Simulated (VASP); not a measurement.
# MgSi32 (a cell with a defect) in VASP: a series of runs, part 2 of 2

VASP 6.6.1. The steps go on from the part before.

### 4 Single point, PBE, collinear spin

INCAR

```
PREC = Accurate
ENCUT = 520
EDIFF = 1E-6
ISMEAR = -1
SIGMA = 0.01
LREAL = Auto
LASPH = T
NELM = 200
ALGO = Normal
ISIF = 2
LWAVE = F
LCHARG = F
ISPIN = 2
MAGMOM = 0.01 0.01 0.01 0.01 0.01 0.01 0.01 0.01 0.01 0.01 0.01 0.01 0.01 0.01 0.01 0.01 0.02 0 0.02 0 0 0 0 0 0.02 0 0.02 0 0 0 0 0 0.08
LORBIT = 11
NUPDOWN = 1.0
GGA = PE
NBANDS = 91
NELECT = 129.0
GGA_COMPAT = F
```

KPOINTS

```
regular mesh
0
Gamma
  1 1 1
```

POSCAR

```
MgSi32
1.0
   -5.4697269702      5.4697269702      5.4697269702
    5.4697269702     -5.4697269702      5.4697269702
    5.4697269702      5.4697269702     -5.4697269702
Si Mg
32 1
Direct
   -0.0006434967      0.0002890874      0.2482262460
   -0.0004240823      0.2488288801     -0.0000967926
   -0.0004378948      0.5003866229      0.7483163620
   -0.0006535349      0.7487235747      0.4997920081
    0.2478932332      0.0003003585     -0.0002941342
    0.2509011329      0.2518327610      0.7513351489
    0.2478970613      0.5001790487      0.4997953680
    0.2354168731      0.7362095440      0.2357270063
    0.4994847229      0.0002942561      0.7639264068
    0.4994640705      0.2643440695      0.4998176140
    0.4994628775      0.5001810897      0.2482111610
    0.4994553964      0.7486969553     -0.0003139781
    0.7635271398      0.0002904555      0.4998101482
    0.7510247021      0.2518477793      0.2512718830
    0.7480068999      0.5004087600     -0.0001092469
    0.7510171587      0.7517296093      0.7513499458
    0.0120059509      0.0002799229      0.4997671495
   -0.0005534482      0.2502879725      0.2497887330
   -0.0130911456      0.4877452126     -0.0127702435
   -0.0005370701      0.7502908864      0.7497979301
    0.2471164904      0.0002766647      0.2474696062
    0.2494630977      0.2502984046     -0.0002220289
    0.2494544982      0.5002785856      0.7497922849
    0.2471373293      0.7479754185      0.4998130984
    0.4994365493      0.0002667459      0.0123896409
    0.4994579145      0.2525969109      0.7521372436
    0.4994323600      0.5127916239      0.4997632732
    0.4994914856      0.7479759715      0.2474909038
    0.7517757327      0.0002815614      0.7521048494
    0.7517720591      0.2525909722      0.4998066624
    0.7494626605      0.5002700187      0.2497765396
    0.7494605172      0.7503019260     -0.0002187622
    0.4994309790      0.0002708565      0.4998278183
```

Potentials or basis: VASP PAW PBE potentials, release 64 (Si, Mg).

Run with:

```bash
$ cat potpaw_PBE.64/Si/POTCAR potpaw_PBE.64/Mg/POTCAR > POTCAR
$ mpirun -np 1 vasp_gam > vasp.out
```

OUTCAR:

```text
PREC = Accurate
   ENCUT = 520
   EDIFF = 1E-6
   ISMEAR = -1
   LREAL = Auto
   LASPH = T
   NELM = 200
   ISIF = 2
   ISPIN = 2
   LORBIT = 11
   NUPDOWN = 1.0
   GGA = PE
   NELECT = 129.0

 ion  position               nearest neighbor table
   1  0.999  0.000  0.248-  17 2.35  21 2.35  32 2.36  18 2.36
   2  1.000  0.249  1.000-  19 2.35  29 2.35  22 2.36  18 2.36
   3  1.000  0.500  0.748-  19 2.35  30 2.35  23 2.36  20 2.36
   4  0.999  0.749  0.500-  17 2.35  24 2.35  20 2.36  31 2.36
   5  0.248  0.000  1.000-  25 2.35  21 2.35  20 2.36  22 2.36
   6  0.251  0.252  0.751-  17 2.35  26 2.35  22 2.36  23 2.36
   7  0.248  0.500  0.500-  27 2.35  24 2.35  23 2.36  18 2.36
   8  0.235  0.736  0.236-  19 2.35  28 2.43  21 2.43  24 2.43  33 2.50
   9  0.499  0.000  0.764-  25 2.35  29 2.43  26 2.43  24 2.43  33 2.50
  10  0.499  0.264  0.500-  27 2.35  30 2.43  26 2.43  21 2.43  33 2.50
  11  0.499  0.500  0.248-  27 2.35  28 2.35  22 2.36  31 2.36
  12  0.499  0.749  1.000-  25 2.35  28 2.35  23 2.36  32 2.36
  13  0.764  0.000  0.500-  17 2.35  29 2.43  30 2.43  28 2.43  33 2.50
  14  0.751  0.252  0.251-  25 2.35  30 2.35  18 2.36  31 2.36
  15  0.748  0.500  1.000-  19 2.35  26 2.35  32 2.36  31 2.36
[... 437 lines left out ...]
 -----------------------------------------------------------------------------
  energy-cutoff  :      520.00
  volume of cell :      654.57
      direct lattice vectors                 reciprocal lattice vectors
    -5.469726970  5.469726970  5.469726970     0.000000000  0.091412241  0.091412241
     5.469726970 -5.469726970  5.469726970     0.091412241  0.000000000  0.091412241
     5.469726970  5.469726970 -5.469726970     0.091412241  0.091412241  0.000000000

 POSITION                                       TOTAL-FORCE (eV/Angst)
 -----------------------------------------------------------------------------------
     -4.10690      6.82236      4.11006        -0.195708     -0.243478      0.196139
      1.36282      9.57558      1.35924        -0.195715      0.239953     -0.195591
      1.36273      6.82344      4.11122        -0.194946     -0.194806      0.241995
      1.36289      4.10456      6.82774        -0.196807      0.196393     -0.241536
      4.11385      6.82238     -4.11057         0.197242     -0.243573     -0.197864
      4.11469      4.10450     -1.35978         0.241200      0.196298      0.196450
[... 25 lines left out ...]
      5.47313      5.46393      2.73476         0.000090     -0.000099     -0.000690
      0.00365      5.46419     -0.00069        -0.000139     -0.000467      0.000853
 -----------------------------------------------------------------------------------
    total drift:                               -0.001735      0.009644     -0.002777

  FREE ENERGIE OF THE ION-ELECTRON SYSTEM (eV)
  ---------------------------------------------------
  free  energy   TOTEN  =      -174.9177019289 eV

  energy  without entropy=     -174.9177015571  energy(sigma->0) =     -174.91770174

 total charge

# of ion       s       p       d       tot
------------------------------------------
    1        0.731   0.950   0.000   1.681
    2        0.731   0.950   0.000   1.681
    3        0.731   0.950   0.000   1.681
    4        0.731   0.950   0.000   1.681
    5        0.731   0.950   0.000   1.681
    6        0.731   0.950   0.000   1.681
[... 25 lines left out ...]
   32        0.734   0.940   0.000   1.674
   33        0.219   0.177   0.059   0.455
--------------------------------------------------
tot         23.754  30.348   0.059  54.162

 magnetization (x)

# of ion       s       p       d       tot
------------------------------------------
    1       -0.000   0.004   0.000   0.004
    2       -0.000   0.004   0.000   0.004
    3       -0.000   0.004   0.000   0.004
    4       -0.000   0.004   0.000   0.004
    5       -0.000   0.004   0.000   0.004
    6       -0.000   0.004   0.000   0.004
[... 25 lines left out ...]
   32        0.003  -0.002   0.000   0.001
   33        0.056   0.004   0.001   0.061
--------------------------------------------------
tot          0.148   0.044   0.001   0.193
```

OSZICAR:

```text
N       E                     dE             d eps       ncg     rms          rms(c)
DAV:   1     0.619232135885E+03    0.61923E+03   -0.55238E+04   364   0.124E+03
DAV:   2    -0.101210241867E+03   -0.72044E+03   -0.66160E+03   477   0.202E+02
DAV:   3    -0.175793313536E+03   -0.74583E+02   -0.70844E+02   464   0.581E+01
DAV:   4    -0.177964017055E+03   -0.21707E+01   -0.21554E+01   432   0.114E+01
DAV:   5    -0.178014531603E+03   -0.50515E-01   -0.50487E-01   448   0.190E+00    0.197E+01
DAV:   6    -0.175951953193E+03    0.20626E+01   -0.12348E+00   440   0.240E+00    0.121E+01
DAV:   7    -0.174893998778E+03    0.10580E+01   -0.29749E+00   440   0.367E+00    0.882E-01
DAV:   8    -0.174907587103E+03   -0.13588E-01   -0.15836E-01   416   0.107E+00    0.650E-01
DAV:   9    -0.174912690338E+03   -0.51032E-02   -0.14193E-02   440   0.298E-01    0.381E-01
DAV:  10    -0.174915872322E+03   -0.31820E-02   -0.23398E-03   408   0.124E-01    0.179E-01
DAV:  11    -0.174917391584E+03   -0.15193E-02   -0.15342E-03   424   0.989E-02    0.728E-02
DAV:  12    -0.174917659894E+03   -0.26831E-03   -0.27307E-04   408   0.470E-02    0.386E-02
DAV:  13    -0.174917692235E+03   -0.32341E-04   -0.40572E-05   440   0.182E-02    0.148E-02
DAV:  14    -0.174917702212E+03   -0.99774E-05   -0.15192E-05   416   0.102E-02    0.500E-03
DAV:  15    -0.174917701929E+03    0.28343E-06   -0.11420E-06   280   0.339E-03
   1 F= -.17491770E+03 E0= -.17491770E+03  d E =-.371863E-06  mag=     1.0000
```

stdout:

```text
POSCAR found type information on POSCAR SiMg
 POSCAR found :  2 types and      33 ions
 scaLAPACK will be used
 LDA part: xc-table for (Slater+PW92), standard interpolation
 POSCAR, INCAR and KPOINTS ok, starting setup
 FFT: planning ... GRIDC
 FFT: planning ... GRID_SOFT
 FFT: planning ... GRID
 WAVECAR not read
 entering main loop
 the old and the new charge density differ
 old charge density:   130.00000 new  129.00000
    0.197E+01
```

Wall time 2.2 min (1 thread of AMD EPYC 9R45 (Zen 5), shared host); peak memory 0.89 GiB.

Results:

```yaml
Free_energy: -174.9177 eV
Largest_force: 0.371 eV/Å
Net_moment: 1.00 μB per cell
Site_moments: Si +0.00, +0.02, -0.00 (each value once); Mg +0.06 μB
Valence_electrons_inside_the_program's_atomic_spheres: Si 1.68, 1.67, 1.70 (each value once); Mg 0.46
```

Forces on the atoms (eV/Å):
```
Si  -0.196 -0.243  0.196
Si  -0.196  0.240 -0.196
Si  -0.195 -0.195  0.242
Si  -0.197  0.196 -0.242
Si   0.197 -0.244 -0.198
Si   0.241  0.196  0.196
Si   0.197 -0.197 -0.243
Si   0.062  0.062  0.062
Si  -0.065 -0.064  0.063
Si  -0.063  0.062 -0.063
Si  -0.242 -0.194  0.196
Si  -0.241  0.197 -0.195
Si   0.062 -0.063 -0.063
Si   0.195  0.195  0.240
Si   0.243 -0.196 -0.198
Si   0.194  0.239  0.196
Si   0.118 -0.115 -0.119
Si   0.000  0.002  0.001
Si   0.115  0.120  0.116
Si   0.000  0.000  0.000
Si   0.000 -0.241  0.001
Si   0.000  0.000 -0.001
Si   0.000 -0.001  0.000
Si   0.001 -0.001 -0.241
Si  -0.120 -0.114  0.119
Si   0.243 -0.001  0.001
Si  -0.118  0.121 -0.115
Si  -0.240 -0.002 -0.001
Si   0.002  0.243 -0.001
Si   0.002 -0.003  0.241
Si   0.002 -0.001  0.001
Si   0.000  0.000 -0.001
Mg   0.000  0.000  0.001
```

Caveat: the k points lie up to 0.81 Å⁻¹ apart; the cell carries a net charge on a neutralising background, which shifts energy and pressure; the cell is charged against a uniform background, so pressure and absolute levels hang on convention; the total moment is fixed, so each spin has its own Fermi level.

### 5 Single point, PBE, collinear spin

INCAR

```
SYSTEM = MgSi32
PREC = Accurate
ENCUT = 520
EDIFF = 1E-6
ISMEAR = -1
SIGMA = 0.01
LREAL = Auto
LASPH = .True.
NELM = 200
ALGO = Normal
ISIF = 2
LWAVE = .False.
LCHARG = .False.
ISPIN = 2
MAGMOM = 0.03 0.01 0.03 0.01 0.01 0.01 0.01 0.01 0.03 0.01 0.03 0.01 0.01 0.01 0.01 0.01 0.03 0.01 0.03 0.01 0.01 0.01 0.01 0.01 0.03 0.01 0.03 0.01 0.01 0.01 0.01 0.01 0.09
LORBIT = 11
NUPDOWN = 2.0
GGA = PE
NBANDS = 91
GGA_COMPAT = .False.
```

KPOINTS

```
Automatic mesh
0
Gamma
  1 1 1
  0 0 0
```

POSCAR

```
MgSi32
1.0
   -5.4697269702      5.4697269702      5.4697269702
    5.4697269702     -5.4697269702      5.4697269702
    5.4697269702      5.4697269702     -5.4697269702
Si Mg
32 1
Direct
    0.0011545576     -0.0005518683      0.2485724528
   -0.0015715692      0.2469146496     -0.0011374193
   -0.0029559543      0.4973983989      0.7466091929
   -0.0002792097      0.7475536481      0.4995372538
    0.2479955963     -0.0005342916     -0.0000451276
    0.2515588993      0.2511794313      0.7513575422
    0.2471695102      0.5001150157      0.4995722863
    0.2344857321      0.7348842580      0.2326705008
    0.4991410391     -0.0004689883      0.7619523010
    0.4990167963      0.2642231365      0.4974193168
    0.4990638678      0.5015100328      0.2486271123
    0.4990880011      0.7482426193     -0.0000364156
    0.7638242395     -0.0005564369      0.4974570731
    0.7500758539      0.2504267436      0.2509723165
    0.7465423346      0.4987756310     -0.0011179337
    0.7509248141      0.7519557203      0.7514231615
    0.0120260568     -0.0006080768      0.5003498178
   -0.0014323387      0.2484612226      0.2493530681
   -0.0139666982      0.4863978170     -0.0125580206
   -0.0004330088      0.7489761183      0.7499124987
    0.2513059619     -0.0005043884      0.2473770056
    0.2500547954      0.2499407461      0.0003500196
    0.2485872645      0.4998412248      0.7498900190
    0.2463991085      0.7467789706      0.4963080260
    0.4989868245     -0.0007400926      0.0140806687
    0.4991347439      0.2521505946      0.7489946458
    0.4990577340      0.5124597988      0.5004427077
    0.4990919483      0.7516392506      0.2473666198
    0.7518477696     -0.0005125587      0.7490039700
    0.7468593467      0.2472884017      0.4952194434
    0.7480477108      0.4988830626      0.2493481407
    0.7495803363      0.7503861243      0.0003428666
    0.4992534992     -0.0003812209      0.4958121174
```

Potentials or basis: VASP PAW PBE potentials, release 64 (Si, Mg).

Run with:

```bash
$ cat potpaw_PBE.64/Si/POTCAR potpaw_PBE.64/Mg/POTCAR > POTCAR
$ mpirun -np 1 vasp_gam > vasp.out
```

OUTCAR:

```text
SYSTEM = MgSi32
   PREC = Accurate
   ENCUT = 520
   EDIFF = 1E-6
   ISMEAR = -1
   LREAL = Auto
   LASPH = .True.
   NELM = 200
   ISIF = 2
   ISPIN = 2
   LORBIT = 11
   NUPDOWN = 2.0
   GGA = PE

 ion  position               nearest neighbor table
   1  0.001  0.999  0.249-  17 2.35  18 2.36  32 2.37  21 2.37
   2  0.998  0.247  0.999-  19 2.35  29 2.35  18 2.37  22 2.37
   3  0.997  0.497  0.747-  19 2.35  23 2.37  20 2.37  30 2.37
   4  1.000  0.748  0.500-  17 2.35  24 2.35  20 2.37  31 2.37
   5  0.248  0.999  1.000-  21 2.33  25 2.34  20 2.37  22 2.37
   6  0.252  0.251  0.751-  17 2.35  26 2.35  22 2.37  23 2.37
   7  0.247  0.500  0.500-  27 2.35  24 2.35  23 2.37  18 2.37
   8  0.234  0.735  0.233-  19 2.34  21 2.41  28 2.41  24 2.42  33 2.50
   9  0.499  1.000  0.762-  25 2.39  26 2.44  29 2.44  24 2.44  33 2.52
  10  0.499  0.264  0.497-  27 2.34  21 2.41  30 2.41  26 2.42  33 2.50
  11  0.499  0.502  0.249-  27 2.35  22 2.36  31 2.37  28 2.37
  12  0.499  0.748  1.000-  28 2.33  25 2.34  32 2.37  23 2.37
  13  0.764  0.999  0.497-  17 2.34  28 2.41  30 2.41  29 2.42  33 2.50
  14  0.750  0.250  0.251-  30 2.33  25 2.34  31 2.37  18 2.37
  15  0.747  0.499  0.999-  19 2.35  26 2.35  31 2.37  32 2.37
  16  0.751  0.752  0.751-  27 2.35  29 2.35  32 2.37  20 2.37
  17  0.012  0.999  0.500-  13 2.34   6 2.35   4 2.35   1 2.35
[... 438 lines left out ...]
  energy-cutoff  :      520.00
  volume of cell :      654.57
      direct lattice vectors                 reciprocal lattice vectors
    -5.469726970  5.469726970  5.469726970     0.000000000  0.091412241  0.091412241
     5.469726970 -5.469726970  5.469726970     0.091412241  0.000000000  0.091412241
     5.469726970  5.469726970 -5.469726970     0.091412241  0.091412241  0.000000000

 POSITION                                       TOTAL-FORCE (eV/Angst)
 -----------------------------------------------------------------------------------
      6.82002     -4.10077      4.11340        -0.238547     -0.138406      0.238149
      1.35293      9.57408      1.34818        -0.178384      0.268894     -0.155079
      1.35082      6.81667      4.09044        -0.239548     -0.240274      0.139874
      1.35305      4.11162      6.82478        -0.182558      0.154265     -0.268254
      9.57982      1.35914      1.35379         0.133661     -0.335266     -0.134604
      4.10765      4.11180     -1.35988         0.264174      0.153830      0.185891
[... 25 lines left out ...]
      0.00628     -0.00253      8.20253        -0.174412     -0.132227     -0.163642
      5.44882     -0.02490      5.48647         0.050046      0.048815     -0.059413
 -----------------------------------------------------------------------------------
    total drift:                               -0.002804     -0.000808      0.018761

  FREE ENERGIE OF THE ION-ELECTRON SYSTEM (eV)
  ---------------------------------------------------
  free  energy   TOTEN  =      -168.5719285499 eV

  energy  without entropy=     -168.5717692140  energy(sigma->0) =     -168.57184888

 total charge

# of ion       s       p       d       tot
------------------------------------------
    1        0.747   0.944   0.000   1.691
    2        0.734   0.948   0.000   1.682
    3        0.747   0.944   0.000   1.691
    4        0.734   0.948   0.000   1.681
    5        0.732   0.955   0.000   1.687
    6        0.734   0.948   0.000   1.682
[... 25 lines left out ...]
   32        0.734   0.941   0.000   1.675
   33        0.218   0.181   0.062   0.462
--------------------------------------------------
tot         23.845  30.397   0.062  54.304

 magnetization (x)

# of ion       s       p       d       tot
------------------------------------------
    1        0.018   0.004   0.000   0.022
    2        0.002   0.002   0.000   0.004
    3        0.018   0.004   0.000   0.022
    4        0.002   0.002   0.000   0.004
    5        0.000   0.002   0.000   0.002
    6        0.002   0.002   0.000   0.004
[... 25 lines left out ...]
   32        0.003   0.002   0.000   0.004
   33        0.055   0.008   0.003   0.066
--------------------------------------------------
tot          0.240   0.097   0.003   0.340
```

OSZICAR:

```text
N       E                     dE             d eps       ncg     rms          rms(c)
DAV:   1     0.634840150032E+03    0.63484E+03   -0.55850E+04   364   0.125E+03
DAV:   2    -0.951821565758E+02   -0.73002E+03   -0.67251E+03   485   0.203E+02
DAV:   3    -0.169727346626E+03   -0.74545E+02   -0.71141E+02   464   0.586E+01
DAV:   4    -0.171818185433E+03   -0.20908E+01   -0.20779E+01   424   0.115E+01
DAV:   5    -0.171867322163E+03   -0.49137E-01   -0.49113E-01   448   0.192E+00    0.197E+01
DAV:   6    -0.169604163148E+03    0.22632E+01   -0.15222E+00   440   0.258E+00    0.121E+01
DAV:   7    -0.168547289703E+03    0.10569E+01   -0.29905E+00   440   0.365E+00    0.940E-01
DAV:   8    -0.168563015531E+03   -0.15726E-01   -0.16273E-01   408   0.107E+00    0.667E-01
DAV:   9    -0.168567338814E+03   -0.43233E-02   -0.13266E-02   440   0.292E-01    0.377E-01
DAV:  10    -0.168570304744E+03   -0.29659E-02   -0.27006E-03   416   0.131E-01    0.183E-01
DAV:  11    -0.168571601564E+03   -0.12968E-02   -0.11422E-03   416   0.883E-02    0.824E-02
DAV:  12    -0.168571876265E+03   -0.27470E-03   -0.22832E-04   416   0.418E-02    0.379E-02
DAV:  13    -0.168571920235E+03   -0.43970E-04   -0.52254E-05   416   0.197E-02    0.128E-02
DAV:  14    -0.168571928057E+03   -0.78223E-05   -0.80908E-06   416   0.790E-03    0.411E-03
DAV:  15    -0.168571928550E+03   -0.49299E-06   -0.99354E-07   272   0.304E-03
   1 F= -.16857193E+03 E0= -.16857185E+03  d E =-.159336E-03  mag=     1.9999
```

Run time: 2 min. Hardware: 1 thread of AMD EPYC 9R45 (Zen 5), shared host; peak memory 0.89 GiB.

What came out:

| Property | Result |
| --- | --- |
| Free energy | -168.5719 eV |
| Pressure | 2.1 GPa |
| Largest force | 0.422 eV/Å |
| Net moment | 2.00 μB per cell |
| Site moments | Si +0.02, +0.00, +0.01, +0.03 (each value once); Mg +0.07 μB |
| Valence electrons inside the program's atomic spheres | Si 1.69, 1.68, 1.70, 1.67 (each value once); Mg 0.46 |

Forces in eV/Å, atoms in the order of the input:
```
Si  -0.239 -0.138  0.238
Si  -0.178  0.269 -0.155
Si  -0.240 -0.240  0.140
Si  -0.183  0.154 -0.268
Si   0.134 -0.335 -0.135
Si   0.264  0.154  0.186
Si   0.153 -0.181 -0.265
Si   0.134  0.137 -0.104
Si  -0.030 -0.021  0.021
Si   0.088  0.139 -0.136
Si  -0.139 -0.239  0.240
Si  -0.337  0.131 -0.131
Si   0.133  0.087 -0.133
Si   0.134  0.136  0.336
Si   0.267 -0.179 -0.156
Si   0.153  0.262  0.185
Si   0.175  0.018 -0.176
Si   0.164 -0.133  0.179
Si   0.180  0.181 -0.011
Si   0.159 -0.179  0.132
Si   0.045 -0.347 -0.041
Si  -0.133 -0.179 -0.162
Si  -0.177  0.161  0.133
Si  -0.123 -0.124 -0.375
Si  -0.126 -0.130  0.132
Si   0.384 -0.128  0.119
Si   0.019  0.173 -0.175
Si  -0.343  0.048 -0.042
Si  -0.123  0.381  0.115
Si   0.041  0.043  0.350
Si  -0.131  0.163  0.180
Si  -0.174 -0.132 -0.164
Mg   0.050  0.049 -0.059
```

Stress tensor (GPa, compression positive):
```
 2.13 -0.07  0.07
-0.07  2.13  0.06
 0.07  0.06  2.15
```

Caveat: the k points lie up to 0.81 Å⁻¹ apart; the moment is held away from its start; the total moment is fixed, so each spin has its own Fermi level.
